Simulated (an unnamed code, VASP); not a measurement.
# Cross-check of ZrO2 (Cubic zirconia) between VASP and the unnamed code

Wanted: the spread between two codes on one cell, functional and k mesh.

Calculated with the unnamed code; plane waves, with VASP 6.6.1 beside it; single point at r2SCAN.

The database entry behind the starting cell differs from later determinations by our own check (about 0.5 % short), so it need not match the best structure at ambient conditions.

**1. Starting point**

It takes space group P1 (No. 1, triclinic). Conventional cell: a = 3.585 Å, b = 3.585 Å, c = 3.585 Å, α = 60.00°, β = 60.00°, γ = 60.00°. Nearest to Zr lie 8 O at 2.16 to 2.28 Å. Nearest to O lie 4 Zr at 2.16 to 2.28 Å. O has 4 Zr at 2.18 to 2.22 Å nearest. Farther neighbours and most contacts between anions are not listed.

**2. The unnamed code: single point, r2SCAN**

The unnamed code runs on its default PAW (the set named soft_2) files.

With cell and atoms fixed, the geometry can't cause a difference; cores, projectors, grids and the points listed under the comparison can.

Contents of input.yaml:

```yaml
crystal:
  lattice:
    - [0.0, 2.535, 2.535]
    - [2.535, 0.0, 2.535]
    - [2.535, 2.535, 0.0]
  atoms:
    - { symbol: Zr, position: [-0.004495, 0.006895, 0.010705] }
    - { symbol: O, position: [0.254149, 0.263479, 0.23195] }
    - { symbol: O, position: [0.748774, 0.75153, 0.755904] }
hamiltonian:
  xc: r2scan
  pseudopotentials: { kind: paw }
kpoints:
  mp_grid: { grid: [9, 9, 9] }
scf:
  occupations: { method: fermi_dirac, width: 0.05 }
  n_extra_bands: 4
output:
  forces: true
  stress: true
  eigenvalues: true
```

Run with:

```sh
dft run input.yaml --threads 2 --pin off --max-ram 4608MiB --backend cpu --events-out ev --progress --plain --runs-dir out
```

Numbers of over 12 decimals in the logs are rounded to 6 here.

The log of the run:

```text
scf.n_extra_bands = 4 over 12 filled bands (N_el = 24.0): the run solves 16 bands
Engine: dft, x86_64-unknown-linux-gnu
Pseudopotentials: kind: paw
Pseudopotential: Zr, paw, valence charge 12, recommended cutoff 500 eV (meta_gga), Zr.paw
Pseudopotential: O, paw, valence charge 6, recommended cutoff 500 eV (meta_gga), O.paw
Functional definition: r2SCAN
  parameter k0 = 0.174
  parameter k1 = 0.065
  parameter a1 = 4.9479
  exchange = r2scan_x(k0 = k0, k1 = k1, a1 = a1)
  correlation = r2scan_c
Crystal: 3 atoms, lattice volume = 32.581 Å³
Basis set: ecut = 500 eV, 869 PW (Γ), exchange–correlation on 108×108×108 points (64 copies of the dense FFT grid, shifted against one another)
Bands: 16, of which v1, the nominal top of the filled ones, is band 12 counted from 1 (11 counted from 0)
Symmetry: 1 space group operations
Space group: P1 (ITA 1), of the structure as read, at distance tolerance 3.2e-5 Å
k-points: 365 of 729 (time reversal used)
Non-local potential: Zr, projectors of the file, l = 0: 3, l = 1: 2, l = 2: 2, l = 3: 2
Non-local potential: O, projectors of the file, l = 0: 2, l = 1: 2, l = 2: 1
PAW form: soft (Blöchl's): semilocal exchange-correlation on the pseudo side does not see the compensation charge
PAW frozen core: Zr, regenerated for the run's functional (the file was generated under x = pbe(κ = 0.804, μ = 0.219515), c = pbe(β = 0.066725))
PAW frozen core: O, regenerated for the run's functional (the file was generated under x = pbe(κ = 0.804, μ = 0.219515), c = pbe(β = 0.066725))
PAW one-centre angular grid: Zr, 590 points (default); XC on 160 Gauss nodes
PAW one-centre angular grid: O, 302 points (default); XC on 160 Gauss nodes
Initial density: superposition of atomic densities (neutral atoms: chi_scale 0, normalization atom), corrected by the library's trained network
Initial wavefunctions: pseudopotential atomic-orbital guess
Functional: x = r2scan, c = r2scan; τ floored in thin density (d = 2e-4 eV/Å³)
SCF iter   1: F=—  HF=-5337.956414 eV  |F-HF|=—  |Δ(HF+E_count)|=         —  Δρ=1.63e-2  dr2=1.05e-1  dr2_τ=2.00e-1  ethr=1.77e-3  ⟨swp⟩=6.0  Hψ=29636  notcnv=0
preconditioner: auto → none  [insulator: Δε(μ)=4.313 eV  Ē_g=18.470 eV  σ=0.050 eV  W_gap=1.00  n_scr=14 (ndim 8)  ℏωp=30.5 eV  f_vac=0.023  D(μ)=0.00/eV (n_scr^D=0)  ε∞_Penn≈3.7]
SCF iter   2: F=—  HF=-5338.030846 eV  |F-HF|=—  |Δ(HF+E_count)|=   7.44e-2  Δρ=1.19e-2  dr2=2.54e-2  dr2_τ=9.78e-3  ethr=4.37e-4  ⟨swp⟩=2.8  Hψ=13487  notcnv=0
SCF iter   3: F=—  HF=-5338.024951 eV  |F-HF|=—  |Δ(HF+E_count)|=   5.89e-3  Δρ=3.34e-3  dr2=1.57e-3  dr2_τ=2.23e-4  ethr=1.06e-4  ⟨swp⟩=2.0  Hψ=9869  notcnv=0
SCF iter   4: F=—  HF=-5338.025262 eV  |F-HF|=—  |Δ(HF+E_count)|=   3.10e-4  Δρ=7.93e-4  dr2=7.88e-5  dr2_τ=2.00e-5  ethr=6.55e-6  ⟨swp⟩=3.0  Hψ=10654  notcnv=0
SCF iter   5: F=—  HF=-5338.025269 eV  |F-HF|=—  |Δ(HF+E_count)|=   6.91e-6  Δρ=9.53e-5  dr2=9.57e-7  dr2_τ=2.49e-7  ethr=3.28e-7  ⟨swp⟩=2.0  Hψ=8066  notcnv=0
SCF iter   6: F=—  HF=-5338.025270 eV  |F-HF|=—  |Δ(HF+E_count)|=   1.30e-6  Δρ=6.88e-5  dr2=1.32e-6  dr2_τ=1.56e-7  ethr=4.17e-10  ⟨swp⟩=7.4  Hψ=29928  notcnv=0
SCF iter   7: F=-5338.025270 eV  HF=-5338.025270 eV  |F-HF|=8.19e-10  |Δ(HF+E_count)|=   2.68e-7  Δρ=7.80e-6  dr2=8.64e-9  dr2_τ=2.46e-9  ethr=4.17e-10  ⟨swp⟩=3.2  Hψ=24119  notcnv=0
SCF 1 converged in 7 iterations: F = -5338.025270 eV  dr2 = 8.64e-9
  greatest PAW one-centre occupation: 0.990 electrons in one spin orbital (limit 2), on the Zr atom at site 0 (counted from 0), in its partial waves of l = 1
SCF converged after 7 iterations
Free energy (F): -5338.025270 eV
Harris-Foulkes:  -5338.025270 eV  (|F-HF|=8.19e-10)
Internal energy: -5338.025270 eV  (E = F + TS)
E sigma→0 (E₀):  -5338.025270 eV
Fermi energy:    14.022871 eV
--- Per-component energies (eV) ---
  E_band       = -75.922741
  E_kinetic    = 690.678651
  E_local      = -1132.094913  (includes V_loc(G=0)·N_el)
  E_nonlocal   = 169.359333
  E_hartree    = 375.039534
  E_xc         = -306.046518
  E_vxc        = -426.879427  (∫ρ·V_xc dr)
  E_paw        = -3289.629955  (= ΣΔE_a)
  E_vpaw       = -152.868479  (= ΣTr[D̂ρ^β])
  E_aug_tail   = 0.002124  (compensation charges beyond the density's cutoff)
  E_vtau       = 25.800054  (kinetic-family band-sum trace: ∫τ·v_τ [+ j·A + Jᵃ·Aᵃ] dr)
  E_ewald      = -1845.104901
  E_core_change = -0.228623  (= ΣΔE_core)
  E_smearing   = -0.000000  (= −TS)
  E_closure    = 0.000000  (closes the sum)
  Σ components = -5338.025270   (vs F -5338.025270, Δ=0.00e0)
--- Forces (eV/Å), atoms counted from 1 ---
  atom   1  Zr    -0.19874046    -0.11291304     0.04075537
  atom   2  O      0.37460222     0.50229384    -0.42381600
  atom   3  O     -0.17585847    -0.38936921     0.38305893
  max |Σ_I F_I| component: 1.16e-5 eV/Å
--- Stress (GPa, compression-positive) ---
        3.461101      -1.406265       1.594342
       -1.406265       3.595939       1.033190
        1.594342       1.033190       3.572750
  P = ⅓ Tr σ = 3.5433 GPa (35.433 kbar)
--- Band table (eV; the first three rows and the last of 365) ---
  k-point 0: bands = [... 8 lower, 6.7632, 11.3989, 11.4882, 11.4984, 15.9687, 15.9978, 19.2715, 21.9162]
  k-point 1: bands = [... 8 lower, 7.0896, 11.1237, 11.2879, 11.2984, 16.1791, 16.1987, 19.7356, 21.4012]
  k-point 2: bands = [... 8 lower, 7.8886, 10.5427, 10.8905, 10.8998, 16.5383, 16.5479, 19.7863, 21.3677]
  k-point 364: bands = [... 8 lower, 8.9838, 9.8407, 10.1870, 10.6861, 16.5069, 16.8405, 18.7565, 20.6553]
```

Elapsed: 14 s, on 2 threads of Intel Xeon Platinum 8375C at 2.90GHz (Ice Lake), shared host; peak memory 0.68 GiB.

The column dr2 measures how far the density is from self-consistency, as an energy; F and HF (Harris–Foulkes) agree once it is small.

The run ends at a pressure of 3.54 GPa, with forces up to 0.76 eV/Å.

**3. VASP: single point, r2SCAN**

The same cell, functional, mesh and smearing now go to VASP, with its own data sets and cutoff.

Lines of VASP's logs that name or quote its potential files are left out.

Contents of INCAR:

```
SYSTEM = ZrO2
PREC = Accurate
ENCUT = 520
EDIFF = 1E-06
NELM = 100
ISMEAR = -1
SIGMA = 0.05
LREAL = .FALSE.
ALGO = Normal
METAGGA = R2SCAN
LASPH = .TRUE.
NBANDS = 18
LORBIT = 11
LWAVE = .FALSE.
LCHARG = .FALSE.
KPAR = 4
ISIF = 2
```

Contents of POSCAR:

```
ZrO2
1.0
    0.0000000000      2.5350000000      2.5350000000
    2.5350000000      0.0000000000      2.5350000000
    2.5350000000      2.5350000000      0.0000000000
Zr O
1 2
Direct
   -0.0044950000      0.0068950000      0.0107050000
    0.2541490000      0.2634790000      0.2319500000
    0.7487740000      0.7515300000      0.7559040000
```

Contents of KPOINTS:

```
Automatic mesh
0
Gamma
9 9 9
0 0 0
```

The projector-augmented-wave data sets are Zr_sv and O (PBE family, release 64).

Run with:

```sh
mpirun -np 4 vasp_std
```

The log of the run:

```text
[banner, memory and clock lines left out]
running    4 mpi-ranks, on    1 nodes
 distrk:  each k-point on    1 cores,    4 groups
 distr:  one band on    1 cores,    1 groups

 POSCAR found type information on POSCAR ZrO
 POSCAR found :  2 types and       3 ions
|                                                                             |
|               ----> ADVICE to this user running VASP <----                  |
|                                                                             |
|     You enforced a specific xc type in the INCAR file but a different       |
|     [... a line on the potential file left out ...]
|     I HOPE YOU KNOW WHAT YOU ARE DOING!                                     |
|                                                                             |

 LDA part: xc-table for (None), standard interpolation
 POSCAR, INCAR and KPOINTS ok, starting setup
 FFT: planning ... GRIDC
 FFT: planning ... GRID_SOFT
 FFT: planning ... GRID
 WAVECAR not read
 entering main loop
       N       E                     dE             d eps       ncg     rms          rms(c)
DAV:   1     0.165124983790E+03    0.16512E+03   -0.14730E+04 13140   0.140E+03
DAV:   2    -0.520664244101E+02   -0.21719E+03   -0.21159E+03 16232   0.370E+02
DAV:   3    -0.615232027630E+02   -0.94568E+01   -0.94152E+01 18794   0.734E+01
DAV:   4    -0.618222388941E+02   -0.29904E+00   -0.29863E+00 18988   0.998E+00
DAV:   5    -0.618268186279E+02   -0.45797E-02   -0.45790E-02 17172   0.116E+00    0.257E+01
DAV:   6    -0.456231840647E+02    0.16204E+02   -0.15073E+01 15994   0.388E+01    0.725E+00
DAV:   7    -0.457927207694E+02   -0.16954E+00   -0.14307E+00 16250   0.967E+00    0.470E+00
DAV:   8    -0.458431140691E+02   -0.50393E-01   -0.50171E-01 13602   0.544E+00    0.158E+00
DAV:   9    -0.458197562104E+02    0.23358E-01   -0.14222E-01 13766   0.281E+00    0.570E-01
DAV:  10    -0.458202514064E+02   -0.49520E-03   -0.13411E-02 13246   0.117E+00    0.525E-01
DAV:  11    -0.458200118808E+02    0.23953E-03   -0.48736E-03 13722   0.600E-01    0.743E-02
DAV:  12    -0.458199455339E+02    0.66347E-04   -0.44414E-04 16866   0.179E-01    0.585E-02
DAV:  13    -0.458199415670E+02    0.39669E-05   -0.26181E-05 14132   0.479E-02    0.540E-03
DAV:  14    -0.458199411840E+02    0.38296E-06   -0.16932E-06  8964   0.898E-03
   1 F= -.45819941E+02 E0= -.45819941E+02  d E =-.525614E-10
```

Parts of OUTCAR (step 3):

```text
ion  position               nearest neighbor table
   1  0.996  0.007  0.011-   2 2.16   2 2.17   2 2.18   3 2.18   3 2.18   3 2.21   3 2.22   2 2.28

  LATTYP: Found a face centered cubic cell.
 ALAT       =     5.0700000000

 Subroutine GETGRP returns: Found  1 space group operations
 (whereof  1 operations were pure point group operations)

The static configuration has the point symmetry C_1 .

 Found    365 irreducible k-points:

   k-points           NKPTS =    365   k-points in BZ     NKDIM =    365   number of bands    NBANDS=     18

   dimension x,y,z NGX =    28 NGY =   28 NGZ =   28
   dimension x,y,z NGXF=    56 NGYF=   56 NGZF=   56

   ENCUT  =  520.0 eV  38.22 Ry    6.18 a.u.   6.67  6.67  6.67*2*pi/ulx,y,z

   NELECT =      24.0000    total number of electrons

 k-points in reciprocal lattice and weights: Automatic mesh
   0.00000000  0.00000000  0.00000000       0.001
   0.11111111  0.00000000  0.00000000       0.003
   0.00000000  0.11111111  0.00000000       0.003
   0.00000000  0.00000000  0.11111111       0.003
   0.11111111  0.11111111  0.11111111       0.003
   0.22222222  0.00000000  0.00000000       0.003
   0.00000000  0.22222222  0.00000000       0.003
   0.00000000  0.00000000  0.22222222       0.003
   0.22222222  0.22222222  0.22222222       0.003
[...]
-0.44444444  0.22222222 -0.22222222       0.003
   0.22222222  0.44444444 -0.33333333       0.003

 average (electrostatic) potential at core
       1 -81.0248       2 -70.0554       3 -70.0477

 E-fermi :   8.0239

 k-point     1 :       0.0000    0.0000    0.0000
  band No.  band energies     occupation
    ...
      8       1.6187      2.00000
      9       1.7776      2.00000
     10       6.4165      2.00000
     11       6.5058      2.00000
     12       6.5160      2.00000
     13      10.9716      0.00000
     14      11.0008      0.00000
     15      14.2796      0.00000
     16      16.9403      0.00000
     17      17.2626      0.00000
    ...

 k-point     2 :       0.1111    0.0000    0.0000
  band No.  band energies     occupation
    ...
      8       1.8197      2.00000
      9       2.0394      2.00000
     10       6.1427      2.00000
     11       6.2635      2.00000
     12       6.2953      2.00000
     13      11.1937      0.00000
     14      11.2320      0.00000
     15      14.6390      0.00000
     16      16.6797      0.00000
     17      16.9148      0.00000
    ...

 k-point     3 :       0.0000    0.1111    0.0000
  band No.  band energies     occupation
    ...
      8       1.8183      2.00000
      9       2.0288      2.00000
     10       6.1374      2.00000
     11       6.2636      2.00000
     12       6.2870      2.00000
     13      11.1922      0.00000
     14      11.2433      0.00000
     15      14.6194      0.00000
     16      16.6973      0.00000
     17      16.9632      0.00000
    ...

  Total        0.7851818      0.8127907      0.8081441     -0.2946573      0.2162795      0.3339503
  in kB       38.6115213     39.9691979     39.7406995    -14.4898516     10.6356033     16.4220964
  external PRESSURE =      39.4404729 kB  Pullay stress =       0.0000000 kB

  energy-cutoff  :      520.00
  volume of cell :       32.58
      direct lattice vectors                 reciprocal lattice vectors
     0.000000000  2.535000000  2.535000000    -0.197238659  0.197238659  0.197238659
     2.535000000  0.000000000  2.535000000     0.197238659 -0.197238659  0.197238659
     2.535000000  2.535000000  0.000000000     0.197238659  0.197238659 -0.197238659

 POSITION                                       TOTAL-FORCE (eV/Angst)
 -----------------------------------------------------------------------------------
      0.04462      2.55074      2.54108        -0.203228     -0.115457      0.041112
      1.25591      1.23226      1.31219         0.378357      0.506609     -0.426186
      3.82135      3.81436      3.80327        -0.175128     -0.391152      0.385074
 -----------------------------------------------------------------------------------
    total drift:                               -0.000180      0.001689     -0.001554

  FREE ENERGIE OF THE ION-ELECTRON SYSTEM (eV)
  ---------------------------------------------------
  free  energy   TOTEN  =       -45.8199411840 eV

  energy  without entropy=      -45.8199411840  energy(sigma->0) =      -45.81994118

 total charge
# of ion       s       p       d       tot
------------------------------------------
    1        2.164   6.055   1.257   9.475
    2        1.571   3.578   0.000   5.149
    3        1.571   3.577   0.000   5.147
--------------------------------------------------
tot          5.305  13.209   1.257  19.771

[... 3 further parts left out ...]
```

The PAW data sets were made with PBE, which is usual practice but a small mismatch for other functionals.

**4. Side by side**

Known differences besides the PAW data sets themselves: VASP keeps PBE cores, the unnamed code makes them for the functional; the cutoff is 500 eV in the unnamed code and 520 eV in VASP. Total energies have different zeros and are not compared.

The two programs side by side:

```csv
quantity,unnamed code,VASP,difference
pressure (GPa),3.54,3.94,-0.40
gap on the k mesh (eV),3.971,3.956,+0.015
```

Forces (eV/Å; atoms numbered as in POSCAR):

```
atom        unnamed x, y, z           VASP x, y, z
 Zr1  -0.199, -0.113, 0.041  -0.203, -0.115, 0.041
  O2   0.375, 0.502, -0.424   0.378, 0.507, -0.426
  O3  -0.176, -0.389, 0.383  -0.175, -0.391, 0.385
```

The forces differ by 2.8 meV/Å r.m.s., which is 0.9 % of the r.m.s. force of 0.33 eV/Å (both taken over all components). The unnamed code's pressure holds a Pulay correction of 0.14 GPa; VASP's holds none.

**5. Results**

* r.m.s. force difference (single point, r2SCAN): 0.87 % of the r.m.s. force

**Reading.** The r.m.s. force difference is 0.87 % of the r.m.s. force (single point, r2SCAN), within the 3 % picked in this series as the mark of a large difference. Differences of this kind measure data sets and numerical settings, not the functional's error against experiment.

[Lines on the potential files, build, host, timing and source positions are cut from VASP's logs without a mark.]

[Logs are printed without paths, hosts, clocks, repeated set-up lines and the standing remarks that a program may print on its own settings, such as how far it seeks lower states.]

[Hosts, paths, dates, database ids (printed as entryN), source tags and the programs' standing remarks are cut or masked in the printed files.]
